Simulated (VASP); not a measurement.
# B17SeN17 (a cell with a defect) in VASP: a series of runs, part 2 of 3

VASP 6.6.1. Earlier steps stand in the parts before.

### 3 Single point, PBE

Contents of INCAR:

```
PREC     = Accurate       # precision mode
ENCUT    = 520            # plane-wave cutoff, eV
EDIFF    = 1E-6           # SCF threshold, eV
ISMEAR   = -1             # smearing method
SIGMA    = 0.01           # smearing width, eV
LREAL    = Auto         
LASPH    = True           # aspherical terms in the spheres
NELM     = 100            # most SCF steps
ALGO     = Normal         # electronic algorithm
ISIF     = 2              # what is computed and relaxed
LWAVE    = False          # write WAVECAR
LCHARG   = False          # write CHGCAR
GGA      = PE             # functional
NBANDS   = 94             # bands
```

Contents of KPOINTS:

```
Automatic mesh
0
Gamma
  1 1 1
  0.25 0.25 0.25
```

Contents of POSCAR:

```
B17SeN17
1.0
    7.4650312800      0.0000000000      0.0000000000
   -3.7325156400      6.4649067300      0.0000000000
    0.0000000000      0.0000000000      6.4954828800
B N Se
17 17 1
Direct
    0.1045077948      0.2187564949      0.2523671973
    0.2108752288      0.1128273705      0.7537610259
    0.1043431560      0.5518520661      0.2490582672
    0.2213138435      0.4445137287      0.7278457190
    0.1042701502      0.8852049834      0.2543131040
    0.2305249856      0.7842396325      0.7449057363
    0.4379859055      0.2194766659      0.2685055183
    0.5792933114      0.1147466354      0.7443741973
    0.4380291975      0.5521875743      0.2653952541
    0.4376673053      0.8852292229      0.2540473328
    0.5567345075      0.7669381482      0.7463380618
    0.7711148986      0.2187565274      0.2528426546
    0.8879735973      0.1008163594      0.7152115704
    0.7709000034      0.5521213842      0.2653172016
    0.9003585393      0.4464618773      0.7221186262
    0.7710635854      0.8852129981      0.2525358668
    0.8892607151      0.7677041981      0.7441114628
    0.1064579466      0.2195680229      0.7177016519
    0.2151637341      0.1078692624      0.2593728541
    0.1206534701      0.5623870233      0.7257257576
    0.2153896382      0.4412324030      0.2516552130
    0.1169279069      0.8925521635      0.7478233184
    0.2150886115      0.7745228309      0.2510918302
    0.5482678368      0.1079878828      0.2602328862
    0.4362037564      0.5443683425      0.7468942521
    0.5486883678      0.4420560327      0.2817450522
    0.4539184178      0.8923164365      0.7502537771
    0.5485868775      0.7748023892      0.2553645461
    0.7902272829      0.2204871488      0.7058592481
    0.8818702101      0.1079582138      0.2456367143
    0.7885497228      0.5478845555      0.7434656219
    0.8815002008      0.4411247199      0.2512722977
    0.7787195159      0.8794266920      0.7380496047
    0.8817825690      0.7745687833      0.2552113906
    0.4995249590      0.3205255665      0.8336245852
```

Potentials or basis: VASP PAW PBE potentials, release 64 (B, N, Se).

On the command line:

```sh
$ cat potpaw_PBE.64/B/POTCAR potpaw_PBE.64/N/POTCAR potpaw_PBE.64/Se/POTCAR > POTCAR
$ mpirun -np 1 vasp_std > vasp.out
```

It took 5.7 min on 1 thread of Intel Xeon Platinum 8259CL at 2.50GHz (Skylake/Cascade Lake), shared host; peak memory 0.43 GiB.

Results (log left out):

```
Free energy            : -295.9661 eV
Pressure               : 10.5 GPa
Largest force          : 0.335 eV/Å
Band gap on the k mesh : 2.46 eV
```

Forces on the atoms (eV/Å):
```
B   -0.184  0.115 -0.002
B    0.109  0.194 -0.070
B   -0.182  0.109  0.002
B    0.319 -0.058  0.007
B   -0.169  0.106 -0.019
B    0.326 -0.063  0.010
B   -0.173  0.099  0.005
B    0.016 -0.217  0.053
B   -0.182  0.122 -0.020
B   -0.179  0.131  0.021
B   -0.009 -0.196 -0.023
B   -0.190  0.095  0.007
B    0.259 -0.038  0.039
B   -0.193  0.077  0.014
B    0.280 -0.167 -0.035
B   -0.188  0.120 -0.008
B   -0.097  0.081  0.008
N   -0.223 -0.018 -0.049
N    0.194 -0.096  0.002
N   -0.314  0.115  0.015
N    0.172 -0.122  0.011
N   -0.046 -0.022  0.111
N    0.176 -0.111 -0.014
N    0.185 -0.124 -0.005
N   -0.186  0.233  0.036
N    0.220 -0.104  0.019
N   -0.156  0.130 -0.051
N    0.186 -0.128  0.013
N   -0.126  0.190  0.040
N    0.175 -0.114 -0.004
N   -0.024 -0.138 -0.044
N    0.167 -0.089  0.000
N   -0.105  0.059  0.016
N    0.183 -0.089  0.007
Se  -0.039 -0.082 -0.094
```

Stress tensor (GPa, compression positive):
```
21.36 -0.22 -0.11
-0.22  4.71  0.18
-0.11  0.18  5.51
```

Levels at points of the mesh, in eV from the valence-band top:
| k point | band 69 | band 70 | band 71 | band 72 | band 73 | band 74 |
| --- | --- | --- | --- | --- | --- | --- |
| (0.25, 0.25, 0.25) | -0.75 | -0.25 | -0.03 | 2.50 | 3.93 | 4.12 |

### 4 Single point, PBE

Contents of INCAR:

```
ALGO = Normal
EDIFF = 1E-6
ENCUT = 520
GGA = PE
ISIF = 2
ISMEAR = -1
LASPH = True
LCHARG = False
LREAL = Auto
LWAVE = False
NBANDS = 94
NELECT = 144.0
NELM = 100
PREC = Accurate
SIGMA = 0.01
```

KPOINTS is that of step 3.

Contents of POSCAR:

```
B17SeN17
1.0
    7.4650312844      0.0000000000      0.0000000000
   -3.7325156422      6.4649067324      0.0000000000
    0.0000000000      0.0000000000      6.4954828762
B N Se
17 17 1
Direct
    0.1578093077      0.3060122657      0.2379057290
    0.1566699319      0.0167569308      0.7221230646
    0.1570372712      0.6386711827      0.2499948864
    0.1782147220      0.3613926020      0.7796433623
    0.1579807307      0.9735536475      0.2320379375
    0.1766125567      0.6905894923      0.7428971192
    0.4911322409      0.3077556025      0.2164119832
    0.5229170091      0.0170184608      0.7201988349
    0.4898950702      0.6382553032      0.2453143924
    0.4904359481      0.9734404688      0.2318973947
    0.5010394279      0.6774573402      0.7913030742
    0.8231447960      0.3061930534      0.2368778944
    0.8389662329      0.0149962649      0.7764599066
    0.8232548174      0.6385438639      0.2426416450
    0.8461878138      0.3608986005      0.7773731333
    0.8235067913      0.9723022117      0.2420349864
    0.8394573072      0.6775260852      0.7915724328
    0.0583335555      0.1316723392      0.7699967565
    0.2669563149      0.1953552887      0.2145144417
    0.0667270154      0.4684154322      0.7442852206
    0.2672287938      0.5275505907      0.2583329324
    0.0625166896      0.7991366308      0.7461939889
    0.2674536150      0.8605578580      0.2306503720
    0.6019163136      0.1956006059      0.2157731822
    0.3854660528      0.4671646543      0.8313232333
    0.6016218252      0.5292691915      0.2440501988
    0.3994187174      0.7985378660      0.7468475240
    0.6007056786      0.8619430794      0.2452668986
    0.7368272210      0.1311590689      0.7654866656
    0.9342259385      0.1949222267      0.2423547808
    0.7466371362      0.4678738299      0.8277838844
    0.9346872428      0.5281268483      0.2530496847
    0.7282861459      0.7934444180      0.7867747352
    0.9349991161      0.8621421212      0.2438389430
    0.4286461639      0.1947384371      0.6320096222
```

Potentials or basis: VASP PAW PBE potentials, release 64 (B, N, Se).

On the command line:

```sh
$ cat potpaw_PBE.64/B/POTCAR potpaw_PBE.64/N/POTCAR potpaw_PBE.64/Se/POTCAR > POTCAR
$ mpirun -np 1 vasp_std > vasp.out
```

OUTCAR:

```text
EDIFF = 1E-6
   ENCUT = 520
   GGA = PE
   ISIF = 2
   ISMEAR = -1
   LASPH = True
   LREAL = Auto
   NELECT = 144.0
   NELM = 100
   PREC = Accurate

 ion  position               nearest neighbor table
   1  0.158  0.306  0.238-  19 1.43  21 1.44  30 1.45
   2  0.157  0.017  0.722-  18 1.41  22 1.42  35 1.88
   3  0.157  0.639  0.250-  21 1.43  32 1.44  23 1.44
   4  0.178  0.361  0.780-  25 1.38  20 1.43  18 1.49
   5  0.158  0.974  0.232-  23 1.44  19 1.44  34 1.44
   6  0.177  0.691  0.743-  20 1.44  22 1.44  27 1.44
[... 16 lines left out ...]
  23  0.267  0.861  0.231-   5 1.44   3 1.44  10 1.44
  24  0.602  0.196  0.216-  12 1.44  10 1.44   7 1.44
  25  0.385  0.467  0.831-   4 1.38  11 1.39
  26  0.602  0.529  0.244-   9 1.43  14 1.43   7 1.44
  27  0.399  0.799  0.747-   8 1.43   6 1.44  11 1.47
  28  0.601  0.862  0.245-  10 1.44  16 1.44   9 1.45
  29  0.737  0.131  0.765-  13 1.41   8 1.41  15 1.49
  30  0.934  0.195  0.242-  12 1.44  16 1.44   1 1.45
  31  0.747  0.468  0.828-  15 1.38  17 1.38
  32  0.935  0.528  0.253-  14 1.44   3 1.44  12 1.44
  33  0.728  0.793  0.787-  13 1.43  17 1.47  11 1.47
  34  0.935  0.862  0.244-  16 1.43   5 1.44  14 1.45
  35  0.429  0.195  0.632-   8 1.88   2 1.88

  LATTYP: Found a hexagonal cell.
 ALAT       =     7.4650312844
 C/A-ratio  =     0.8701213202

  Lattice vectors:

 A1 = (   7.4650312844,   0.0000000000,   0.0000000000)
 A2 = (  -3.7325156422,   6.4649067324,   0.0000000000)
 A3 = (   0.0000000000,   0.0000000000,   6.4954828762)

Analysis of symmetry for initial positions (statically):
=====================================================================
 Subroutine PRICEL returns:
 Original cell was already a primitive cell.

 Routine SETGRP: Setting up the symmetry group for a
 hexagonal supercell.

 Subroutine GETGRP returns: Found  1 space group operations
 (whereof  1 operations were pure point group operations)
 out of a pool of 24 trial point group operations.

[... 184 lines left out ...]
  Thomas-Fermi vector in A             =   2.396537
   LORBIT       =      0    0 simple, 1 ext, 2 COOP (PROOUT), +10 PAW based schemes
   GGA     = PE    functional components
   LHFCALC =     F    Hartree Fock is set to
   AEXX    =    0.0000 exact exchange contribution
   IVDW    =     0    specifies the selected vdW correction
   LEPSILON=     F    determine dielectric tensor
   LRPA    =     F    only Hartree local field effects (RPA)
 non-spin polarized calculation
  energy-cutoff  :      520.00
  volume of cell :      313.48
 maximum number of plane-waves:      8452
   NGX = 27   NGY = 27   NGZ = 25

 number of electron     143.9999996 magnetization

 Free energy of the ion-electron system (eV)
  ---------------------------------------------------
  ext. energy  EPLUGINS =         0.00000000
  ---------------------------------------------------
  free energy    TOTEN  =      -285.28050845 eV

  energy without entropy =     -285.28050845  energy(sigma->0) =     -285.28050845

 E-fermi :   5.3264     XC(G=0): -10.4498

 val. band max:        5.0169190862   @ k =   0.5000  -0.2500   0.2500
 cond. band min:       6.5836557363   @ k =   0.5000  -0.2500   0.2500
 fundamental gap:      1.5667366502
 Fermi energy:         5.3263543479

 k-point     1 :       0.2500    0.2500    0.2500
  band No.  band energies     occupation
      1     -15.3840      2.00000
      2     -14.8869      2.00000
      3     -14.8285      2.00000
      4     -14.0564      2.00000
      5     -13.6672      2.00000
      6     -13.4846      2.00000
[... 511 lines left out ...]
     83       9.5545      0.00000
     84       9.6541      0.00000
 [bands above 84 left out]

------------------------ aborting loop because EDIFF is reached ----------------------------------------

  FORCE on cell =-STRESS in cart. coord.  units (eV):
  Direction    XX          YY          ZZ          XY          YZ          ZX
  --------------------------------------------------------------------------------------
  -------------------------------------------------------------------------------------
  Total       54.9259835     35.9570131     29.6200948     -0.5681916     -0.4783042      0.0234041
  in kB      280.7262899    183.7760245    151.3880826     -2.9040233     -2.4446091      0.1196184
  external PRESSURE =     205.2967990 kB  Pullay stress =       0.0000000 kB

 VOLUME and BASIS-vectors are now :
 -----------------------------------------------------------------------------
  energy-cutoff  :      520.00
  volume of cell :      313.48
      direct lattice vectors                 reciprocal lattice vectors
     7.465031284  0.000000000  0.000000000     0.133957911  0.077340636  0.000000000
    -3.732515642  6.464906732  0.000000000     0.000000000  0.154681273  0.000000000
     0.000000000  0.000000000  6.495482876     0.000000000  0.000000000  0.153953142

 POSITION                                       TOTAL-FORCE (eV/Angst)
 -----------------------------------------------------------------------------------
      0.03586      1.97834      1.54531        -0.178949      0.077762     -0.011124
      1.10700      0.10833      4.69054         0.037197      0.010725      0.057226
     -1.21156      4.12895      1.62384        -0.173327      0.135367      0.003382
     -0.01853      2.33637      5.06416         0.262255     -0.132205      0.091121
     -2.45447      6.29393      1.50720        -0.125654      0.063229     -0.055087
     -1.25922      4.46460      4.82548         0.100089     -0.128012      0.001626
[... 27 lines left out ...]
      3.76184      5.57367      1.58385         0.154589     -0.102360      0.027439
      2.47299      1.25897      4.10521        -0.020667      0.064744     -0.122675
 -----------------------------------------------------------------------------------
    total drift:                               -0.002102     -0.008894      0.000995

  FREE ENERGIE OF THE ION-ELECTRON SYSTEM (eV)
  ---------------------------------------------------
  free  energy   TOTEN  =      -285.2805084478 eV

  energy  without entropy=     -285.2805084478  energy(sigma->0) =     -285.28050845
```

OSZICAR:

```text
N       E                     dE             d eps       ncg     rms          rms(c)
DAV:   1     0.754166078885E+03    0.75417E+03   -0.74262E+04  1128   0.144E+03
DAV:   2    -0.253134988772E+03   -0.10073E+04   -0.95859E+03  1404   0.332E+02
DAV:   3    -0.319192943065E+03   -0.66058E+02   -0.65378E+02  1336   0.881E+01
DAV:   4    -0.320478826188E+03   -0.12859E+01   -0.12815E+01  1336   0.128E+01
DAV:   5    -0.320511735362E+03   -0.32909E-01   -0.32891E-01  1344   0.189E+00    0.348E+01
DAV:   6    -0.288529133270E+03    0.31983E+02   -0.88344E+01  1248   0.296E+01    0.159E+01
DAV:   7    -0.286017976405E+03    0.25112E+01   -0.65192E+00  1328   0.863E+00    0.952E+00
DAV:   8    -0.285273767079E+03    0.74421E+00   -0.22697E+00  1312   0.493E+00    0.139E+00
DAV:   9    -0.285274819561E+03   -0.10525E-02   -0.15159E-01  1328   0.152E+00    0.716E-01
DAV:  10    -0.285278154583E+03   -0.33350E-02   -0.19665E-02  1296   0.524E-01    0.309E-01
DAV:  11    -0.285279879609E+03   -0.17250E-02   -0.38799E-03  1280   0.232E-01    0.107E-01
DAV:  12    -0.285280362214E+03   -0.48260E-03   -0.68667E-04  1312   0.103E-01    0.510E-02
DAV:  13    -0.285280477518E+03   -0.11530E-03   -0.14384E-04  1256   0.473E-02    0.231E-02
DAV:  14    -0.285280505615E+03   -0.28098E-04   -0.37142E-05  1288   0.219E-02    0.709E-03
DAV:  15    -0.285280508276E+03   -0.26608E-05   -0.39594E-06  1216   0.768E-03    0.214E-03
DAV:  16    -0.285280508448E+03   -0.17150E-06   -0.44256E-07   760   0.265E-03
   1 F= -.28528051E+03 E0= -.28528051E+03  d E =-.734194E-14
```

stdout:

```text
POSCAR found type information on POSCAR B N Se
 POSCAR found :  3 types and      35 ions
 scaLAPACK will be used
 LDA part: xc-table for (Slater+PW92), standard interpolation
 POSCAR, INCAR and KPOINTS ok, starting setup
 FFT: planning ... GRIDC
 FFT: planning ... GRID_SOFT
 FFT: planning ... GRID
 WAVECAR not read
 entering main loop
 the old and the new charge density differ
 old charge density:   142.00000 new  144.00000
    0.348E+01
```

It took 5.5 min on 1 thread of Intel Xeon Platinum 8259CL at 2.50GHz (Skylake/Cascade Lake), shared host; peak memory 0.44 GiB.

Results:

```
Free energy   : -285.2805 eV
Largest force : 0.350 eV/Å
```

Forces in eV/Å, atoms in the order of the input:
```
B   -0.179  0.078 -0.011
B    0.037  0.011  0.057
B   -0.173  0.135  0.003
B    0.262 -0.132  0.091
B   -0.126  0.063 -0.055
B    0.100 -0.128  0.002
B   -0.177  0.119  0.022
B    0.006 -0.254  0.100
B   -0.155  0.101  0.035
B   -0.170  0.119  0.011
B    0.105 -0.207  0.102
B   -0.179  0.090  0.003
B    0.144 -0.029 -0.077
B   -0.136  0.097  0.044
B    0.184 -0.080 -0.026
B   -0.174  0.078 -0.008
B   -0.044  0.044 -0.073
N   -0.121 -0.017 -0.027
N    0.197 -0.058  0.021
N   -0.309  0.140  0.085
N    0.184 -0.034 -0.086
N    0.019  0.014  0.052
N    0.087 -0.098  0.006
N    0.207 -0.122  0.010
N   -0.091  0.136 -0.134
N    0.133 -0.108 -0.019
N   -0.070  0.270 -0.048
N    0.195 -0.072  0.003
N   -0.054  0.166  0.015
N    0.171 -0.071 -0.013
N   -0.117 -0.123  0.001
N    0.109 -0.102  0.013
N    0.002  0.011 -0.003
N    0.155 -0.102  0.027
Se  -0.021  0.065 -0.123
```

Caveat: the cell carries a net charge on a neutralising background, which shifts energy and pressure; the cell is charged against a uniform background, so pressure and absolute levels hang on convention.

[end of part 2 of 3]
